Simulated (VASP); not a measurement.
# CsFe2As2 (I4/mmm) in VASP: single point with PBE

Aim: the single point of CsFe2As2 with PBE.

Everything below comes from runs of VASP 6.6.1. Logs are shortened: lines on timing, memory, paths and dates and some standing lists are left out, and cuts for length are marked.

## (1) The crystal as given

The structure is tetragonal, space group I4/mmm (No. 139). Conventional cell: a = 3.748 Å, b = 3.748 Å, c = 15.671 Å, α = 90.00°, β = 90.00°, γ = 90.00°. Cs (site symmetry 4/mmm) has 8 As at 3.64 Å and 4 Cs at 3.75 Å as nearest neighbours. Fe (site symmetry -4m2) is surrounded by 4 As at 2.35 Å and 4 Fe at 2.65 Å. Around As (site symmetry 4mm) lie 4 Fe at 2.35 Å.

The cell is a database's computed one.

## (2) Single point, PBE, collinear spin, typed start

INCAR reads:

```
PREC     = Accurate       # precision mode
ENCUT    = 520            # plane-wave cutoff, eV
EDIFF    = 1E-7           # SCF threshold, eV
ISMEAR   = 0              # smearing method
SIGMA    = 0.1            # smearing width, eV
LREAL    = F              # projectors in reciprocal space
LASPH    = T              # aspherical terms in the spheres
NELM     = 150            # most SCF steps
ALGO     = Fast           # electronic algorithm
ISIF     = 2              # what is computed and relaxed
LWAVE    = F              # write WAVECAR
LCHARG   = F              # write CHGCAR
ISPIN    = 2              # spin polarisation
MAGMOM   = 0 1.28 1.28 0 0 # initial moments
LORBIT   = 11             # projections on sites
LMAXMIX  = 4              # l up to which the mixer works
GGA      = PE             # functional
NBANDS   = 30             # bands
```

KPOINTS reads:

```
regular mesh
0
Gamma
  6 6 6
```

POSCAR reads:

```
CsFe2As2
1.0
   -1.8740254770      1.8740254770      7.8353616310
    1.8740254770     -1.8740254770      7.8353616310
    1.8740254770      1.8740254770     -7.8353616310
Cs Fe As
1 2 2
Direct
    0.0000000000      0.0000000000      0.0000000000
    0.7500000000      0.2500000000      0.5000000000
    0.2500000000      0.7500000000      0.5000000000
    0.6596630534      0.6596630534      0.0000000000
    0.3403369466      0.3403369466      0.0000000000
```

Potentials or basis: VASP PAW PBE potentials, release 64 (Cs_sv, Fe, As).

The run is started by

```console
cat potpaw_PBE.64/Cs_sv/POTCAR potpaw_PBE.64/Fe/POTCAR potpaw_PBE.64/As/POTCAR > POTCAR
mpirun -np 1 vasp_std > vasp.out
```

OUTCAR:

```text
PREC = Accurate
   ENCUT = 520
   EDIFF = 1E-7
   ISMEAR = 0
   LREAL = F
   LASPH = T
   NELM = 150
   ISIF = 2
   ISPIN = 2
   LORBIT = 11
   GGA = PE

 ion  position               nearest neighbor table
   1  0.000  0.000  0.000-
   2  0.750  0.250  0.500-   5 2.35   4 2.35   5 2.35   4 2.35   3 2.65   3 2.65   3 2.65   3 2.65

   3  0.250  0.750  0.500-   5 2.35   4 2.35   5 2.35   4 2.35   2 2.65   2 2.65   2 2.65   2 2.65

   4  0.660  0.660  0.000-   3 2.35   2 2.35   2 2.35   3 2.35
   5  0.340  0.340  0.000-   2 2.35   3 2.35   3 2.35   2 2.35

  LATTYP: Found a body centered tetragonal cell.
 ALAT       =     3.7480509540
 C/A-ratio  =     4.1810326098

  Lattice vectors:

 A1 = (  -1.8740254770,   1.8740254770,   7.8353616310)
 A2 = (   1.8740254770,  -1.8740254770,   7.8353616310)
 A3 = (   1.8740254770,   1.8740254770,  -7.8353616310)

Analysis of symmetry for initial positions (statically):
=====================================================================
 Subroutine PRICEL returns:
 Original cell was already a primitive cell.

 Routine SETGRP: Setting up the symmetry group for a
 body centered tetragonal supercell.

 Subroutine GETGRP returns: Found 16 space group operations
 (whereof 16 operations were pure point group operations)
 out of a pool of 16 trial point group operations.

The static configuration has the point symmetry D_4h.

Analysis of symmetry for dynamics (positions and initial velocities):
=====================================================================
 Subroutine PRICEL returns:
 Original cell was already a primitive cell.

 Routine SETGRP: Setting up the symmetry group for a
 body centered tetragonal supercell.

 Subroutine GETGRP returns: Found 16 space group operations
 (whereof 16 operations were pure point group operations)
 out of a pool of 16 trial point group operations.

The dynamic configuration has the point symmetry D_4h.

Analysis of structural, dynamic, and magnetic symmetry:
=====================================================================
 Subroutine PRICEL returns:
 Original cell was already a primitive cell.

 Routine SETGRP: Setting up the symmetry group for a
 body centered tetragonal supercell.

 Subroutine GETGRP returns: Found 16 space group operations
 (whereof 16 operations were pure point group operations)
 out of a pool of 16 trial point group operations.

The overall configuration has the point symmetry D_4h.

 Subroutine INISYM returns: Found 16 space group operations
[... 136 lines left out ...]
 Gauss-broadening in eV      SIGMA  =   0.10
  energy-cutoff  :      520.00
  volume of cell :      110.07
 maximum number of plane-waves:      2982
 NGX is ok and might be reduce to    64
   NGX = 31   NGY = 31   NGZ = 31

 number of electron      35.0000000 magnetization       1.6861918

 Free energy of the ion-electron system (eV)
  ---------------------------------------------------
  ext. energy  EPLUGINS =         0.00000000
  ---------------------------------------------------
  free energy    TOTEN  =       -28.06686474 eV

  energy without entropy =      -28.03966701  energy(sigma->0) =      -28.05326588

 E-fermi :   4.2313     XC(G=0):  -9.9684

 val. band max:        4.2234347134   @ k =   0.1667   0.1667   0.1667
 cond. band min:       4.2361373280   @ k =  -0.1667  -0.1667   0.1667
 fundamental gap:      0.0127026146
 Fermi energy:         4.2313173331

 spin component 1

 k-point     1 :       0.0000    0.0000    0.0000
  band No.  band energies     occupation
      1     -18.5110      1.00000
      2      -7.8577      1.00000
      3      -7.0562      1.00000
      4      -4.8315      1.00000
      5      -4.5830      1.00000
      6      -4.5830      1.00000
[... 757 lines left out ...]
     28      10.9653      0.00000
     29      11.4746      0.00000

 [... further k-points ...]

 spin component 2

 k-point     1 :       0.0000    0.0000    0.0000
  band No.  band energies     occupation
      1     -18.5207      1.00000
      2      -7.9209      1.00000
      3      -7.1317      1.00000
      4      -4.8396      1.00000
      5      -4.5932      1.00000
      6      -4.5932      1.00000
[... 757 lines left out ...]
     28      10.9730      0.00000
     29      11.5738      0.00000

 [... further k-points ...]

 [bands above 29 left out]

------------------------ aborting loop because EDIFF is reached ----------------------------------------

  FORCE on cell =-STRESS in cart. coord.  units (eV):
  Direction    XX          YY          ZZ          XY          YZ          ZX
  --------------------------------------------------------------------------------------
  -------------------------------------------------------------------------------------
  Total        0.2997307      0.2997307     -0.1571784      0.0000000      0.0000000      0.0000000
  in kB        4.3628654      4.3628654     -2.2878807      0.0000000      0.0000000      0.0000000
  external PRESSURE =       2.1459501 kB  Pullay stress =       0.0000000 kB

 VOLUME and BASIS-vectors are now :
 -----------------------------------------------------------------------------
  energy-cutoff  :      520.00
  volume of cell :      110.07
      direct lattice vectors                 reciprocal lattice vectors
    -1.874025477  1.874025477  7.835361631     0.000000000  0.266805338  0.063813264
     1.874025477 -1.874025477  7.835361631     0.266805338  0.000000000  0.063813264
     1.874025477  1.874025477 -7.835361631     0.266805338  0.266805338  0.000000000

 POSITION                                       TOTAL-FORCE (eV/Angst)
 -----------------------------------------------------------------------------------
      0.00000      0.00000      0.00000         0.000000      0.000000      0.000000
      0.00000      1.87403      3.91768         0.000000      0.000000      0.000000
      1.87403      0.00000      3.91768         0.000000      0.000000     -0.000000
      0.00000      0.00000     10.33740         0.000000      0.000000      0.040236
      0.00000      0.00000      5.33333        -0.000000     -0.000000     -0.040236
 -----------------------------------------------------------------------------------
    total drift:                               -0.000000     -0.000000     -0.000000

  FREE ENERGIE OF THE ION-ELECTRON SYSTEM (eV)
  ---------------------------------------------------
  free  energy   TOTEN  =       -28.0668647436 eV

  energy  without entropy=      -28.0396670120  energy(sigma->0) =      -28.05326588

 total charge

# of ion       s       p       d       tot
------------------------------------------
    1        1.837   4.687   0.067   6.590
    2        0.427   0.500   6.392   7.318
    3        0.427   0.500   6.392   7.318
    4        1.227   1.553   0.064   2.845
    5        1.227   1.553   0.064   2.845
--------------------------------------------------
tot          5.145   8.794  12.979  26.917

 magnetization (x)

# of ion       s       p       d       tot
------------------------------------------
    1       -0.002  -0.006  -0.003  -0.011
    2        0.005   0.001   0.995   1.001
    3        0.005   0.001   0.995   1.001
    4       -0.001  -0.089   0.001  -0.089
    5       -0.001  -0.089   0.001  -0.089
--------------------------------------------------
tot          0.006  -0.182   1.989   1.813
```

stdout:

```text
POSCAR found type information on POSCAR CsFeAs
 POSCAR found :  3 types and       5 ions
 scaLAPACK will be used
 LDA part: xc-table for (Slater+PW92), standard interpolation
 POSCAR, INCAR and KPOINTS ok, starting setup
 FFT: planning ... GRIDC
 FFT: planning ... GRID_SOFT
 FFT: planning ... GRID
 WAVECAR not read
 entering main loop
```

Wall time 11 min (1 thread of Intel Xeon Platinum 8559C (Emerald Rapids), shared host); peak memory 0.84 GiB.

What came out:

- Free energy: -28.0669 eV
- Pressure: 0.2 GPa
- Largest force: 0.040 eV/Å
- Band gap on the k mesh: none (metal or under the smearing width)
- Net moment: 1.69 μB per cell
- Site moments: Cs -0.01; Fe +1.00; As -0.09 μB
- Valence electrons inside the program's atomic spheres: Cs 6.59; Fe 7.32; As 2.85

Forces in eV/Å, atoms in the order of the input:
```
Cs   0.000  0.000  0.000
Fe   0.000  0.000  0.000
Fe   0.000  0.000  0.000
As   0.000  0.000  0.040
As   0.000  0.000 -0.040
```

Stress tensor (GPa, compression positive):
```
 0.44  0.00  0.00
 0.00  0.44  0.00
 0.00  0.00 -0.23
```

Levels at points of the mesh, in eV from the Fermi level:
Spin up:
| k point | band 14 | band 15 | band 16 | band 17 | band 18 | band 19 | band 20 | band 21 | band 22 | band 23 |
| --- | --- | --- | --- | --- | --- | --- | --- | --- | --- | --- |
| (0.00, 0.00, 0.00) | -1.01 | -0.93 | -0.69 | -0.01 | -0.01 | 0.33 | 1.21 | 2.15 | 2.51 | 2.93 |
| (0.50, 0.00, 0.00) | -1.67 | -1.57 | -1.52 | -1.18 | -1.12 | 0.74 | 1.12 | 2.08 | 2.28 | 2.79 |
| (0.50, 0.50, 0.00) | -2.01 | -1.97 | -1.77 | -1.18 | -0.95 | -0.86 | -0.86 | 0.67 | 0.85 | 2.44 |
| (0.50, 0.50, 0.50) | -0.95 | -0.69 | -0.48 | -0.33 | 0.07 | 0.07 | 0.33 | 2.26 | 2.60 | 2.60 |
Spin down:
```tsv
k point	band 13	band 14	band 15	band 16	band 17	band 18	band 19	band 20
(0.00, 0.00, 0.00)	-1.74	-0.67	-0.39	0.67	0.77	0.77	1.05	1.36
(0.50, 0.00, 0.00)	-0.92	-0.91	-0.55	-0.47	-0.44	-0.43	1.29	1.66
(0.50, 0.50, 0.00)	-1.57	-1.47	-1.39	-1.28	-0.11	0.03	0.31	0.31
(0.50, 0.50, 0.50)	-1.67	-0.42	-0.20	-0.10	0.67	0.83	0.83	1.05
```

Caveat: the k mesh is coarse (spacing up to 0.40 Å⁻¹), so the values aren't converged. The run has no spin-orbit coupling, so splittings on Cs are missing.
